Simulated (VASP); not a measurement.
# Ca3P2O8 (R-3m) in VASP: electric field gradients with r2SCAN

Aim: the electric field gradients of Ca3P2O8 with r2SCAN.

All numbers are computed with VASP 6.6.1; they aren't measurements. Logs are shortened: lines on timing, memory, paths and dates and some standing lists are left out, and cuts for length are marked.

## (1) The cell of the first run

The structure is trigonal, space group R-3m (No. 166). Conventional cell: a = 5.252 Å, b = 5.252 Å, c = 18.690 Å, α = 90.00°, β = 90.00°, γ = 120.00°. Ca (site symmetry -3m) has 12 O at 2.43 to 3.04 Å and 6 P at 3.32 Å within 3.4 Å. Ca (site symmetry 3m) has 10 O at 2.23 to 2.69 Å within 3.0 Å. P (site symmetry 3m) has 4 O at 1.53 to 1.56 Å within 2.0 Å. O (site symmetry 3m) has 1 P at 1.53 Å within 2.0 Å. Within 2.1 Å of O (site symmetry m) lie 1 P at 1.56 Å.

## (2) Electric field gradients, r2SCAN

File POSCAR:

```
Ca3P2O8
1.0
    2.6261002975      1.5161797137      6.2300000000
   -2.6261002975      1.5161797137      6.2300000000
    0.0000000000     -3.0323594274      6.2300000000
Ca P O
3 2 8
Direct
    0.0000000000      0.0000000000      0.0000000000
    0.2035260059      0.2035260059      0.2035260059
    0.7964739941      0.7964739941      0.7964739941
    0.4050141532      0.4050141532      0.4050141532
    0.5949858468      0.5949858468      0.5949858468
    0.3228978592      0.3228978592      0.3228978592
    0.6771021408      0.6771021408      0.6771021408
    0.2717884116      0.2717884116      0.7553718565
    0.7553718565      0.2717884116      0.2717884116
    0.2717884116      0.7553718565      0.2717884116
    0.2446281435      0.7282115884      0.7282115884
    0.7282115884      0.7282115884      0.2446281435
    0.7282115884      0.2446281435      0.7282115884
```

File INCAR.step1:

```
PREC     = Accurate       # precision mode
ENCUT    = 520            # plane-wave cutoff, eV
ISMEAR   = -1             # smearing method
SIGMA    = 0.02           # smearing width, eV
LREAL    = F              # projectors in reciprocal space
LASPH    = T              # aspherical terms in the spheres
NELM     = 100            # most SCF steps
NBANDS   = 56             # bands
GGA      = PE             # functional
ALGO     = Normal         # electronic algorithm
EDIFF    = 1E-4           # SCF threshold, eV
LWAVE    = T              # write WAVECAR
LCHARG   = F              # write CHGCAR
```

File INCAR.step2:

```
PREC     = Accurate       # precision mode
ENCUT    = 520            # plane-wave cutoff, eV
EDIFF    = 1E-8           # SCF threshold, eV
ISMEAR   = -1             # smearing method
SIGMA    = 0.02           # smearing width, eV
LREAL    = F              # projectors in reciprocal space
LASPH    = T              # aspherical terms in the spheres
NELM     = 100            # most SCF steps
ALGO     = Normal         # electronic algorithm
ISIF     = 2              # what is computed and relaxed
LWAVE    = F              # write WAVECAR
LCHARG   = F              # write CHGCAR
METAGGA  = R2SCAN         # meta-GGA
LMIXTAU  = T            
LEFG     = T            
NBANDS   = 56             # bands
ISTART   = 1
```

File KPOINTS:

```
regular mesh
0
Gamma
  5 5 5
```

Potentials or basis: VASP PAW PBE potentials, release 64 (Ca_sv, P, O).

Command:

```
cat potpaw_PBE.64/Ca_sv/POTCAR potpaw_PBE.64/P/POTCAR potpaw_PBE.64/O/POTCAR > POTCAR
cp INCAR.step1 INCAR
mpirun -np 1 vasp_std > vasp.out
cp INCAR.step2 INCAR
mpirun -np 1 vasp_std > vasp.out
```

OUTCAR:

```text
PREC = Accurate
   ENCUT = 520
   EDIFF = 1E-8
   ISMEAR = -1
   LREAL = F
   LASPH = T
   NELM = 100
   ISIF = 2
   METAGGA = R2SCAN
   ISTART = 1

 ion  position               nearest neighbor table
   1  0.000  0.000  0.000-   9 2.43  10 2.43  11 2.43  13 2.43  12 2.43   8 2.43
   2  0.204  0.204  0.204-   6 2.23   9 2.49  10 2.49   8 2.49
   3  0.796  0.796  0.796-   7 2.23  11 2.49  13 2.49  12 2.49
   4  0.405  0.405  0.405-   6 1.53   9 1.56  10 1.56   8 1.56
   5  0.595  0.595  0.595-   7 1.53  11 1.56  13 1.56  12 1.56
   6  0.323  0.323  0.323-   4 1.53   2 2.23
   7  0.677  0.677  0.677-   5 1.53   3 2.23
   8  0.272  0.272  0.755-   4 1.56   1 2.43   2 2.49
   9  0.755  0.272  0.272-   4 1.56   1 2.43   2 2.49
  10  0.272  0.755  0.272-   4 1.56   1 2.43   2 2.49
  11  0.245  0.728  0.728-   5 1.56   1 2.43   3 2.49
  12  0.728  0.728  0.245-   5 1.56   1 2.43   3 2.49
  13  0.728  0.245  0.728-   5 1.56   1 2.43   3 2.49

  LATTYP: Found a trigonal (rhomboedric) cell.
 ALAT       =     6.9287880395
 COS(alpha) =     0.7126983887

  Lattice vectors:

 A1 = (   2.6261002975,   1.5161797137,   6.2300000000)
 A2 = (  -2.6261002975,   1.5161797137,   6.2300000000)
 A3 = (   0.0000000000,  -3.0323594274,   6.2300000000)

Analysis of symmetry for initial positions (statically):
=====================================================================
 Subroutine PRICEL returns:
 Original cell was already a primitive cell.

 Routine SETGRP: Setting up the symmetry group for a
 trigonal (rhombohedral) supercell.

 Subroutine GETGRP returns: Found 12 space group operations
 (whereof 12 operations were pure point group operations)
 out of a pool of 12 trial point group operations.

The static configuration has the point symmetry D_3d.

Analysis of symmetry for dynamics (positions and initial velocities):
=====================================================================
 Subroutine PRICEL returns:
 Original cell was already a primitive cell.

 Routine SETGRP: Setting up the symmetry group for a
 trigonal (rhombohedral) supercell.

 Subroutine GETGRP returns: Found 12 space group operations
 (whereof 12 operations were pure point group operations)
 out of a pool of 12 trial point group operations.

The dynamic configuration has the point symmetry D_3d.

 Subroutine INISYM returns: Found 12 space group operations
 (whereof 12 operations are pure point group operations),
 and found     1 'primitive' translations

----------------------------------------------------------------------------------------

                                     Primitive cell

  volume of cell :     148.8337

  direct lattice vectors                    reciprocal lattice vectors
     2.626100297  1.516179714  6.230000000     0.190396384  0.109925403  0.053504548
    -2.626100297  1.516179714  6.230000000    -0.190396384  0.109925403  0.053504548
     0.000000000 -3.032359427  6.230000000     0.000000000 -0.219850807  0.053504548

  length of vectors
     6.928788040  6.928788040  6.928788040     0.226267792  0.226267792  0.226267792

  position of ions in fractional coordinates (direct lattice)
     0.000000000  0.000000000  0.000000000
     0.203526006  0.203526006  0.203526006
     0.796473994  0.796473994  0.796473994
     0.405014153  0.405014153  0.405014153
     0.594985847  0.594985847  0.594985847
     0.322897859  0.322897859  0.322897859
     0.677102141  0.677102141  0.677102141
     0.271788412  0.271788412  0.755371856
     0.755371856  0.271788412  0.271788412
     0.271788412  0.755371856  0.271788412
     0.244628144  0.728211588  0.728211588
     0.728211588  0.728211588  0.244628144
     0.728211588  0.244628144  0.728211588

  ion indices of the primitive-cell ions
   primitive index   ion index
                 1           1
                 2           2
                 3           3
                 4           4
                 5           5
                 6           6
                 7           7
                 8           8
                 9           9
                10          10
[... 98 lines left out ...]
   LEPSILON=     F    determine dielectric tensor
   LRPA    =     F    only Hartree local field effects (RPA)
 non-spin polarized calculation
  energy-cutoff  :      520.00
  volume of cell :      148.83
 maximum number of plane-waves:      4022
 NGX is ok and might be reduce to    54
   NGX = 25   NGY = 25   NGZ = 25

 number of electron      88.0000006 magnetization

 Free energy of the ion-electron system (eV)
  ---------------------------------------------------
  ext. energy  EPLUGINS =         0.00000000
  ---------------------------------------------------
  free energy    TOTEN  =      -127.68725848 eV

  energy without entropy =     -127.68725848  energy(sigma->0) =     -127.68725848

 E-fermi :   3.2037     XC(G=0): -11.3489

 val. band max:        2.7116949039   @ k =   0.0000   0.0000   0.0000
 cond. band min:       9.0715231165   @ k =   0.4000   0.4000   0.4000
 fundamental gap:      6.3598282126
 Fermi energy:         3.2036830906

 k-point     1 :       0.0000    0.0000    0.0000
  band No.  band energies     occupation
      1     -36.9002      2.00000
      2     -36.8462      2.00000
      3     -36.5069      2.00000
      4     -18.5371      2.00000
      5     -18.3636      2.00000
      6     -17.2734      2.00000
[... 1110 lines left out ...]
     55      11.3277      0.00000
     56      11.5258      0.00000

------------------------ aborting loop because EDIFF is reached ----------------------------------------

  FORCE on cell =-STRESS in cart. coord.  units (eV):
  Direction    XX          YY          ZZ          XY          YZ          ZX
  --------------------------------------------------------------------------------------
  -------------------------------------------------------------------------------------
  Total       -2.3043868     -2.3043868     -2.1219148     -0.0000000      0.0000000      0.0000000
  in kB      -24.8064533    -24.8064533    -22.8421633     -0.0000000      0.0000000      0.0000000
  external PRESSURE =     -24.1516900 kB  Pullay stress =       0.0000000 kB

 VOLUME and BASIS-vectors are now :
 -----------------------------------------------------------------------------
  energy-cutoff  :      520.00
  volume of cell :      148.83
      direct lattice vectors                 reciprocal lattice vectors
     2.626100297  1.516179714  6.230000000     0.190396384  0.109925403  0.053504548
    -2.626100297  1.516179714  6.230000000    -0.190396384  0.109925403  0.053504548
     0.000000000 -3.032359427  6.230000000     0.000000000 -0.219850807  0.053504548

 POSITION                                       TOTAL-FORCE (eV/Angst)
 -----------------------------------------------------------------------------------
      0.00000      0.00000      0.00000        -0.000000     -0.000000      0.000000
      0.00000      0.00000      3.80390        -0.000000     -0.000000     -0.118955
      0.00000      0.00000     14.88610        -0.000000     -0.000000      0.118955
      0.00000      0.00000      7.56971        -0.000000     -0.000000      0.023771
      0.00000      0.00000     11.12029        -0.000000     -0.000000     -0.023771
      0.00000      0.00000      6.03496        -0.000000     -0.000000      0.745142
      0.00000      0.00000     12.65504        -0.000000     -0.000000     -0.745142
      0.00000     -1.46640      8.09245        -0.000000      0.648865     -0.200074
      1.26994      0.73320      8.09245        -0.561934     -0.324433     -0.200074
     -1.26994      0.73320      8.09245         0.561934     -0.324433     -0.200074
     -1.26994     -0.73320     10.59755         0.561934      0.324433      0.200074
      0.00000      1.46640     10.59755        -0.000000     -0.648865      0.200074
      1.26994     -0.73320     10.59755        -0.561934      0.324433      0.200074
 -----------------------------------------------------------------------------------
    total drift:                               -0.000000     -0.000000      0.000000

  FREE ENERGIE OF THE ION-ELECTRON SYSTEM (eV)
  ---------------------------------------------------
  free  energy   TOTEN  =      -127.6872584834 eV

  energy  without entropy=     -127.6872584834  energy(sigma->0) =     -127.68725848

 Electric field gradients (V/A^2)
---------------------------------------------------------------------
 ion       V_xx      V_yy      V_zz      V_xy      V_xz      V_yz
---------------------------------------------------------------------
   1      25.597    25.597   -51.194    -0.000    -0.000    -0.000
   2      21.168    21.168   -42.337     0.000    -0.000    -0.000
   3      21.168    21.168   -42.337    -0.000     0.000    -0.000
   4       4.527     4.527    -9.055    -0.000    -0.000     0.000
   5       4.527     4.527    -9.055     0.000     0.000     0.000
   6     -40.986   -40.986    81.972     0.000    -0.000     0.000
   7     -40.986   -40.986    81.972     0.000     0.000     0.000
   8     -28.285    63.145   -34.861    -0.000     0.000   -45.536
   9      40.288    -5.427   -34.861    39.590    39.436    22.768
  10      40.288    -5.427   -34.861   -39.590   -39.436    22.768
  11      40.288    -5.427   -34.861    39.590    39.436    22.768
  12     -28.285    63.145   -34.861    -0.000     0.000   -45.536
  13      40.288    -5.427   -34.861   -39.590   -39.436    22.768
---------------------------------------------------------------------

 Electric field gradients after diagonalization (V/A^2)
 (convention: |V_zz| > |V_xx| > |V_yy|)
----------------------------------------------------------------------
 ion       V_xx      V_yy      V_zz     asymmetry (V_yy - V_xx)/ V_zz
----------------------------------------------------------------------
   1      25.597    25.597   -51.194       0.000
   2      21.168    21.168   -42.337       0.000
   3      21.168    21.168   -42.337       0.000
   4       4.527     4.527    -9.055       0.000
   5       4.527     4.527    -9.055       0.000
   6     -40.986   -40.986    81.972       0.000
   7     -40.986   -40.986    81.972       0.000
   8     -52.752   -28.285    81.037       0.302
   9     -52.752   -28.285    81.037       0.302
  10     -52.752   -28.285    81.037       0.302
  11     -52.752   -28.285    81.037       0.302
  12     -52.752   -28.285    81.037       0.302
  13     -52.752   -28.285    81.037       0.302
----------------------------------------------------------------------

           NMR quadrupolar parameters

 Cq : quadrupolar parameter    Cq=e*Q*V_zz/h
 eta: asymmetry parameters     (V_yy - V_xx)/ V_zz
 Q  : nuclear electric quadrupole moment in mb (millibarn)
----------------------------------------------------------------------
 ion       Cq(MHz)       eta       Q (mb)
----------------------------------------------------------------------
   1      -0.124       0.000       1.000
   2      -0.102       0.000       1.000
   3      -0.102       0.000       1.000
   4      -0.022       0.000       1.000
   5      -0.022       0.000       1.000
   6       0.198       0.000       1.000
   7       0.198       0.000       1.000
   8       0.196       0.302       1.000
   9       0.196       0.302       1.000
  10       0.196       0.302       1.000
  11       0.196       0.302       1.000
  12       0.196       0.302       1.000
  13       0.196       0.302       1.000
----------------------------------------------------------------------
```

It took 18 min on 1 thread of Intel Xeon Platinum 8488C (Sapphire Rapids), shared host; peak memory 0.48 GiB.

What came out:

```yaml
Free_energy: -127.6873 eV
Pressure: -2.4 GPa
Largest_force: 0.745 eV/Å
Band_gap_on_the_k_mesh: 6.36 eV (least direct gap 6.38 eV)
Largest_electric_field_gradient_by_atom: Ca -51.2, -42.3 (each value once); P -9.1; O +82.0, +81.0 (each value once) V/Å²
```

Forces in eV/Å, atoms in the order of the input:
```
Ca   0.000  0.000  0.000
Ca   0.000  0.000 -0.119
Ca   0.000  0.000  0.119
P    0.000  0.000  0.024
P    0.000  0.000 -0.024
O    0.000  0.000  0.745
O    0.000  0.000 -0.745
O    0.000  0.649 -0.200
O   -0.562 -0.324 -0.200
O    0.562 -0.324 -0.200
O    0.562  0.324  0.200
O    0.000 -0.649  0.200
O   -0.562  0.324  0.200
```

Electric field gradients, principal values (V/Å²):
| atom | least | middle | greatest (by size) |
| --- | --- | --- | --- |
| 1 Ca | 25.597 | 25.597 | -51.194 |
| 2 Ca | 21.168 | 21.168 | -42.337 |
| 3 Ca | 21.168 | 21.168 | -42.337 |
| 4 P | 4.527 | 4.527 | -9.055 |
| 5 P | 4.527 | 4.527 | -9.055 |
| 6 O | -40.986 | -40.986 | 81.972 |
| 7 O | -40.986 | -40.986 | 81.972 |
| 8 O | -28.285 | -52.752 | 81.037 |
| 9 O | -28.285 | -52.752 | 81.037 |
| 10 O | -28.285 | -52.752 | 81.037 |
| 11 O | -28.285 | -52.752 | 81.037 |
| 12 O | -28.285 | -52.752 | 81.037 |
| 13 O | -28.285 | -52.752 | 81.037 |

Caveat: without QUAD_EFG the Cq values of the log hold for a quadrupole moment of 1 mb, not for the nuclei; the PAW data sets were made with another functional, which shifts forces and pressure a little. A k mesh can miss the band edges.
